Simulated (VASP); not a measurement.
# CaHg (Pm-3m) in VASP: a series of runs, part 2 of 2

VASP 6.6.1. Earlier steps stand in the parts before.

**4. Single point, r2SCAN**

This run uses another cell than the first one, of 26.99 Å³/atom.

Input file POSCAR:

```
CaHg
1.0
    3.7795209896      0.0000000000      0.0000000000
    0.0000000000      3.7795209896      0.0000000000
    0.0000000000      0.0000000000      3.7795209896
Ca Hg
1 1
Direct
    0.0000000000      0.0000000000      0.0000000000
    0.5000000000      0.5000000000      0.5000000000
```

Input file INCAR.step1:

```
ALGO = Normal
EDIFF = 1E-4
ENCUT = 520
GGA = PE
ISMEAR = 1
LASPH = T
LCHARG = F
LREAL = F
LWAVE = T
NBANDS = 18
NELM = 80
PREC = Accurate
SIGMA = 0.1
```

Input file INCAR.step2:

```
ALGO = Normal
EDIFF = 1E-6
ENCUT = 520
ISIF = 2
ISMEAR = 1
ISTART = 1
LASPH = T
LCHARG = T
LELF = T
LMIXTAU = T
LREAL = F
LVHAR = T
LWAVE = F
METAGGA = R2SCAN
NBANDS = 18
NELM = 80
PREC = Accurate
SIGMA = 0.1
```

Input file KPOINTS:

```
k-points
0
Gamma
  6 6 6
```

Potentials or basis: VASP PAW PBE potentials, release 64 (Ca_sv, Hg).

Command:

```
> cat potpaw_PBE.64/Ca_sv/POTCAR potpaw_PBE.64/Hg/POTCAR > POTCAR
> cp INCAR.step1 INCAR
> mpirun -np 1 vasp_std > vasp.out
> cp INCAR.step2 INCAR
> mpirun -np 1 vasp_std > vasp.out
```

OUTCAR:

```text
EDIFF = 1E-6
   ENCUT = 520
   ISIF = 2
   ISMEAR = 1
   ISTART = 1
   LASPH = T
   LREAL = F
   METAGGA = R2SCAN
   NELM = 80
   PREC = Accurate

 ion  position               nearest neighbor table
   1  0.000  0.000  0.000-   2 3.27   2 3.27   2 3.27   2 3.27   2 3.27   2 3.27   2 3.27   2 3.27

   2  0.500  0.500  0.500-   1 3.27   1 3.27   1 3.27   1 3.27   1 3.27   1 3.27   1 3.27   1 3.27

  LATTYP: Found a simple cubic cell.
 ALAT       =     3.7795209896

  Lattice vectors:

 A1 = (   3.7795209896,   0.0000000000,   0.0000000000)
 A2 = (   0.0000000000,   3.7795209896,   0.0000000000)
 A3 = (   0.0000000000,   0.0000000000,   3.7795209896)

Analysis of symmetry for initial positions (statically):
=====================================================================
 Subroutine PRICEL returns:
 Original cell was already a primitive cell.

 Routine SETGRP: Setting up the symmetry group for a
 simple cubic supercell.

 Subroutine GETGRP returns: Found 48 space group operations
 (whereof 48 operations were pure point group operations)
 out of a pool of 48 trial point group operations.

The static configuration has the point symmetry O_h .

Analysis of symmetry for dynamics (positions and initial velocities):
=====================================================================
 Subroutine PRICEL returns:
 Original cell was already a primitive cell.

 Routine SETGRP: Setting up the symmetry group for a
 simple cubic supercell.

 Subroutine GETGRP returns: Found 48 space group operations
 (whereof 48 operations were pure point group operations)
 out of a pool of 48 trial point group operations.

The dynamic configuration has the point symmetry O_h .

 Subroutine INISYM returns: Found 48 space group operations
 (whereof 48 operations are pure point group operations),
 and found     1 'primitive' translations

----------------------------------------------------------------------------------------

[... 104 lines left out ...]
   IALGO  =     38    algorithm
   IMIX   =      4    mixing-type and parameters
     AMIX     =   0.40;   BMIX     =  1.00
     AMIX_MAG =   1.60;   BMIX_MAG =  1.00
  volume/ion in A,a.u.               =      26.99       182.17
  Fermi-wavevector in a.u.,A,eV,Ry     =   1.213703  2.293565 20.042390  1.473074
  Thomas-Fermi vector in A             =   2.349146
   LORBIT       =      0    0 simple, 1 ext, 2 COOP (PROOUT), +10 PAW based schemes
   METAGGA = R2SCAN    functional components
   LHFCALC =     F    Hartree Fock is set to
   AEXX    =    0.0000 exact exchange contribution
   IVDW    =     0    specifies the selected vdW correction
   LEPSILON=     F    determine dielectric tensor
   LRPA    =     F    only Hartree local field effects (RPA)
 non-spin polarized calculation
 Methfessel and Paxton  Order N= 1 SIGMA  =   0.10
  energy-cutoff  :      520.00
  volume of cell :       53.99
 maximum number of plane-waves:      1472
   NGX = 15   NGY = 15   NGZ = 15

 number of electron      22.0000004 magnetization

 Free energy of the ion-electron system (eV)
  ---------------------------------------------------
  ext. energy  EPLUGINS =         0.00000000
  ---------------------------------------------------
  free energy    TOTEN  =       -57.55310796 eV

  energy without entropy =      -57.54806444  energy(sigma->0) =      -57.55142678

 E-fermi :   3.1848     XC(G=0): -10.3357

 val. band max:        3.0780929726   @ k =   0.3333   0.3333   0.1667
 cond. band min:       3.2019629247   @ k =   0.5000   0.3333   0.3333
 fundamental gap:      0.1238699521
 Fermi energy:         3.1848108245

 k-point     1 :       0.0000    0.0000    0.0000
  band No.  band energies     occupation
      1     -40.0487      2.00000
      2     -20.1377      2.00000
      3     -20.1377      2.00000
      4     -20.1377      2.00000
      5      -4.6852      2.00000
      6      -4.6852      2.00000
[... 397 lines left out ...]
      5      -4.5408      2.00000
      6      -4.5408      2.00000
[... 10 lines left out ...]
     17       8.5808      0.00000
     18       8.5808      0.00000

------------------------ aborting loop because EDIFF is reached ----------------------------------------

  FORCE on cell =-STRESS in cart. coord.  units (eV):
  Direction    XX          YY          ZZ          XY          YZ          ZX
  --------------------------------------------------------------------------------------
  -------------------------------------------------------------------------------------
  Total       -0.0316648     -0.0316648     -0.0316648      0.0000000      0.0000000      0.0000000
  in kB       -0.9396735     -0.9396735     -0.9396735      0.0000000      0.0000000      0.0000000
  external PRESSURE =      -0.9396735 kB  Pullay stress =       0.0000000 kB

 VOLUME and BASIS-vectors are now :
 -----------------------------------------------------------------------------
  energy-cutoff  :      520.00
  volume of cell :       53.99
      direct lattice vectors                 reciprocal lattice vectors
     3.779520990  0.000000000  0.000000000     0.264583793  0.000000000  0.000000000
     0.000000000  3.779520990  0.000000000     0.000000000  0.264583793  0.000000000
     0.000000000  0.000000000  3.779520990     0.000000000  0.000000000  0.264583793

 POSITION                                       TOTAL-FORCE (eV/Angst)
 -----------------------------------------------------------------------------------
      0.00000      0.00000      0.00000         0.000000      0.000000      0.000000
      1.88976      1.88976      1.88976         0.000000      0.000000      0.000000
 -----------------------------------------------------------------------------------
    total drift:                                0.000000      0.000000      0.000000

  FREE ENERGIE OF THE ION-ELECTRON SYSTEM (eV)
  ---------------------------------------------------
  free  energy   TOTEN  =       -57.5531079572 eV

  energy  without entropy=      -57.5480644388  energy(sigma->0) =      -57.55142678
```

OUTCAR.step1:

```text
EDIFF = 1E-4
   ENCUT = 520
   GGA = PE
   ISMEAR = 1
   LASPH = T
[... 634 lines left out ...]
 -----------------------------------------------------------------------------------
      0.00000      0.00000      0.00000         0.000000      0.000000      0.000000
      1.88976      1.88976      1.88976         0.000000      0.000000      0.000000
 -----------------------------------------------------------------------------------
    total drift:                                0.000000      0.000000      0.000000

  FREE ENERGIE OF THE ION-ELECTRON SYSTEM (eV)
  ---------------------------------------------------
  free  energy   TOTEN  =        -3.2015866219 eV

  energy  without entropy=       -3.1962305532  energy(sigma->0) =       -3.19980127
```

OSZICAR.step1:

```text
N       E                     dE             d eps       ncg     rms          rms(c)
DAV:   1     0.174498814084E+03    0.17450E+03   -0.11082E+04   720   0.119E+03
DAV:   2     0.175369513679E+01   -0.17275E+03   -0.16686E+03   768   0.313E+02
DAV:   3    -0.341025798323E+01   -0.51640E+01   -0.51312E+01  1070   0.555E+01
DAV:   4    -0.352794074117E+01   -0.11768E+00   -0.11755E+00   926   0.598E+00
DAV:   5    -0.352923042827E+01   -0.12897E-02   -0.12896E-02   960   0.620E-01    0.377E+00
DAV:   6    -0.321163477934E+01    0.31760E+00   -0.10917E+00   860   0.842E+00    0.247E+00
DAV:   7    -0.320455139703E+01    0.70834E-02   -0.48555E-02   806   0.165E+00    0.137E+00
DAV:   8    -0.320166573629E+01    0.28857E-02   -0.86152E-03   794   0.935E-01    0.118E-01
DAV:   9    -0.320158662186E+01    0.79114E-04   -0.49023E-04  1022   0.187E-01
   1 F= -.32015866E+01 E0= -.31998013E+01  d E =-.535607E-02
```

It took 45 s on 1 thread of Intel Xeon Platinum 8488C (Sapphire Rapids), shared host; peak memory 0.17 GiB.

What came out:

* Free energy: -57.5531 eV
* Pressure: -0.1 GPa
* Band gap on the k mesh: zero (bands 11 and 12 overlap by 2.76 eV)

Levels at points of the mesh, in eV from the Fermi level:
```csv
k point,band 9,band 10,band 11,band 12,band 13,band 14
"(0.00, 0.00, 0.00)",-7.37,-7.37,2.03,2.03,4.56,4.56
"(0.50, 0.00, 0.00)",-7.34,-5.21,-2.82,2.02,2.49,2.49
"(0.50, 0.50, 0.00)",-7.07,-4.18,-0.56,-0.56,1.95,4.01
"(0.50, 0.50, 0.50)",-7.06,-1.99,-0.74,-0.74,-0.74,5.36
```

Caveat: the PAW data sets were made with another functional, which shifts forces and pressure a little; spin-orbit coupling is left out, which moves the levels of the heavy elements.

**5. Single point, r2SCAN**

This run uses another cell than the first one, of 27.52 Å³/atom.

Input file POSCAR:

```
CaHg
1.0
    3.8040640214      0.0000000000      0.0000000000
    0.0000000000      3.8040640214      0.0000000000
    0.0000000000      0.0000000000      3.8040640214
Ca Hg
1 1
Direct
    0.0000000000      0.0000000000      0.0000000000
    0.5000000000      0.5000000000      0.5000000000
```

Input file INCAR.step1:

```
ALGO = Normal ; EDIFF = 1E-4
ENCUT = 520 ; GGA = PE
ISMEAR = 1 ; LASPH = T
LCHARG = F ; LREAL = F
LWAVE = T ; NBANDS = 18
NELM = 100 ; PREC = Accurate
SIGMA = 0.1
```

Input file INCAR.step2:

```
ALGO = Normal ; EDIFF = 1E-6
ENCUT = 520 ; ISIF = 2
ISMEAR = 1 ; ISTART = 1
LASPH = T ; LCHARG = F
LMIXTAU = T ; LREAL = F
LWAVE = F ; METAGGA = R2SCAN
NBANDS = 18 ; NELM = 100
PREC = Accurate ; SIGMA = 0.1
```

KPOINTS is that of step 4.

Command:

```
> cat potpaw_PBE.64/Ca_sv/POTCAR potpaw_PBE.64/Hg/POTCAR > POTCAR
> cp INCAR.step1 INCAR
> mpirun -np 1 vasp_std > vasp.out
> cp INCAR.step2 INCAR
> mpirun -np 1 vasp_std > vasp.out
```

Run time: 55 s. Hardware: 1 thread of Intel Xeon Platinum 8488C (Sapphire Rapids), shared host; peak memory 0.17 GiB.

Results (log left out):

- Free energy: -57.5507 eV
- Pressure: -0.8 GPa
- Band gap on the k mesh: zero (bands 11 and 12 overlap by 2.70 eV)

Levels at points of the mesh, in eV from the Fermi level:
```csv
k point,band 8,band 9,band 10,band 11,band 12,band 13,band 14,band 15
"(0.00, 0.00, 0.00)",-7.35,-7.35,-7.35,2.00,2.00,4.48,4.48,4.48
"(0.50, 0.00, 0.00)",-7.48,-7.31,-5.20,-2.79,2.00,2.46,2.46,4.52
"(0.50, 0.50, 0.00)",-7.53,-7.05,-4.16,-0.56,-0.56,1.90,3.95,3.95
"(0.50, 0.50, 0.50)",-7.04,-7.04,-2.04,-0.70,-0.70,-0.70,5.27,5.27
```

Caveat: the PAW data sets were made with another functional, which shifts forces and pressure a little; spin-orbit coupling is left out, which moves the levels of the heavy elements.

**6. Single point, r2SCAN**

This run uses another cell than the first one, of 28.05 Å³/atom.

Input file POSCAR:

```
CaHg
1.0
    3.8282943818      0.0000000000      0.0000000000
    0.0000000000      3.8282943818      0.0000000000
    0.0000000000      0.0000000000      3.8282943818
Ca Hg
1 1
Direct
    0.0000000000      0.0000000000      0.0000000000
    0.5000000000      0.5000000000      0.5000000000
```

Input file INCAR.step1:

```
SYSTEM = CaHg
PREC = Accurate ; ENCUT = 520
ISMEAR = 1 ; SIGMA = 0.1
LREAL = .FALSE. ; LASPH = .TRUE.
NELM = 80 ; NBANDS = 18
GGA = PE ; ALGO = Normal
EDIFF = 1E-4 ; LWAVE = .TRUE.
LCHARG = .FALSE.
```

Input file INCAR.step2:

```
SYSTEM = CaHg
PREC = Accurate ; ENCUT = 520
EDIFF = 1E-6 ; ISMEAR = 1
SIGMA = 0.1 ; LREAL = .FALSE.
LASPH = .TRUE. ; NELM = 80
ALGO = Normal ; ISIF = 2
LWAVE = .FALSE. ; LCHARG = .TRUE.
METAGGA = R2SCAN ; LMIXTAU = .TRUE.
LELF = .TRUE. ; LVHAR = .TRUE.
NBANDS = 18 ; ISTART = 1
```

Input file KPOINTS:

```
Automatic mesh
0
G
  6 6 6
  0 0 0
```

Potentials or basis: VASP PAW PBE potentials, release 64 (Ca_sv, Hg).

Command:

```
> cat potpaw_PBE.64/Ca_sv/POTCAR potpaw_PBE.64/Hg/POTCAR > POTCAR
> cp INCAR.step1 INCAR
> mpirun -np 1 vasp_std > vasp.out
> cp INCAR.step2 INCAR
> mpirun -np 1 vasp_std > vasp.out
```

OUTCAR:

```text
SYSTEM = CaHg
   PREC = Accurate
   ENCUT = 520
   EDIFF = 1E-6
   ISMEAR = 1
   LREAL = .FALSE.
   LASPH = .TRUE.
   NELM = 80
   ISIF = 2
   METAGGA = R2SCAN
   ISTART = 1

 ion  position               nearest neighbor table
   1  0.000  0.000  0.000-   2 3.32   2 3.32   2 3.32   2 3.32   2 3.32   2 3.32   2 3.32   2 3.32

   2  0.500  0.500  0.500-   1 3.32   1 3.32   1 3.32   1 3.32   1 3.32   1 3.32   1 3.32   1 3.32

  LATTYP: Found a simple cubic cell.
 ALAT       =     3.8282943818

  Lattice vectors:

 A1 = (   3.8282943818,   0.0000000000,   0.0000000000)
 A2 = (   0.0000000000,   3.8282943818,   0.0000000000)
 A3 = (   0.0000000000,   0.0000000000,   3.8282943818)

Analysis of symmetry for initial positions (statically):
=====================================================================
 Subroutine PRICEL returns:
 Original cell was already a primitive cell.

 Routine SETGRP: Setting up the symmetry group for a
 simple cubic supercell.

 Subroutine GETGRP returns: Found 48 space group operations
 (whereof 48 operations were pure point group operations)
 out of a pool of 48 trial point group operations.

[... 154 lines left out ...]

  energy without entropy =      -57.53985963  energy(sigma->0) =      -57.54262973

 E-fermi :   2.9760     XC(G=0): -10.1566

 val. band max:        2.9719020913   @ k =   0.3333   0.3333   0.0000
 cond. band min:       3.0002899644   @ k =   0.3333   0.3333   0.1667
 fundamental gap:      0.0283878731
 Fermi energy:         2.9760431676

 k-point     1 :       0.0000    0.0000    0.0000
  band No.  band energies     occupation
      1     -40.3944      2.00000
      2     -20.4791      2.00000
      3     -20.4791      2.00000
      4     -20.4791      2.00000
      5      -4.7978      2.00000
      6      -4.7978      2.00000
[... 397 lines left out ...]
      5      -4.6775      2.00000
      6      -4.6775      2.00000
[... 10 lines left out ...]
     17       8.1525      0.00000
     18       8.1525      0.00000

------------------------ aborting loop because EDIFF is reached ----------------------------------------

  FORCE on cell =-STRESS in cart. coord.  units (eV):
  Direction    XX          YY          ZZ          XY          YZ          ZX
  --------------------------------------------------------------------------------------
  -------------------------------------------------------------------------------------
  Total       -0.4923741     -0.4923741     -0.4923741     -0.0000000      0.0000000     -0.0000000
  in kB      -14.0601441    -14.0601441    -14.0601441     -0.0000000      0.0000000     -0.0000000
  external PRESSURE =     -14.0601441 kB  Pullay stress =       0.0000000 kB

 VOLUME and BASIS-vectors are now :
 -----------------------------------------------------------------------------
  energy-cutoff  :      520.00
  volume of cell :       56.11
      direct lattice vectors                 reciprocal lattice vectors
     3.828294382  0.000000000  0.000000000     0.261212932  0.000000000  0.000000000
     0.000000000  3.828294382  0.000000000     0.000000000  0.261212932  0.000000000
     0.000000000  0.000000000  3.828294382     0.000000000  0.000000000  0.261212932

 POSITION                                       TOTAL-FORCE (eV/Angst)
 -----------------------------------------------------------------------------------
      0.00000      0.00000      0.00000         0.000000      0.000000      0.000000
      1.91415      1.91415      1.91415         0.000000      0.000000      0.000000
 -----------------------------------------------------------------------------------
    total drift:                                0.000000      0.000000      0.000000

  FREE ENERGIE OF THE ION-ELECTRON SYSTEM (eV)
  ---------------------------------------------------
  free  energy   TOTEN  =       -57.5440147783 eV

  energy  without entropy=      -57.5398596329  energy(sigma->0) =      -57.54262973
```

Wall time 66 s (1 thread of Intel Xeon Platinum 8488C (Sapphire Rapids), shared host); peak memory 0.17 GiB.

Results:

* Free energy: -57.5440 eV
* Pressure: -1.4 GPa
* Band gap on the k mesh: zero (bands 11 and 12 overlap by 2.64 eV)

Caveat: the PAW data sets were made with another functional, which shifts forces and pressure a little; spin-orbit coupling is left out, which moves the levels of the heavy elements.

**7. Summary**

```tsv
cell	gap on the mesh (eV)	pressure (GPa)
a = 3.729 Å, 2 atoms	none	1.5
a = 3.755 Å, 2 atoms	none	0.7
a = 3.780 Å, 2 atoms	none	-0.1
a = 3.804 Å, 2 atoms	none	-0.8
a = 3.828 Å, 2 atoms	none	-1.4
```

Alike in all rows: task single point; level r2SCAN; potentials or basis VASP PAW PBE potentials, release 64 (Ca_sv, Hg); no spin polarisation; k mesh 6 × 6 × 6; cutoff (eV) 520; smearing methfessel-paxton 0.1 eV.

Caveats: the PAW data sets were made with another functional, which shifts forces and pressure a little; spin-orbit coupling is left out, which moves the levels of the heavy elements.

Total energies depend on the potentials used, so only differences within one code and one set of settings carry meaning.
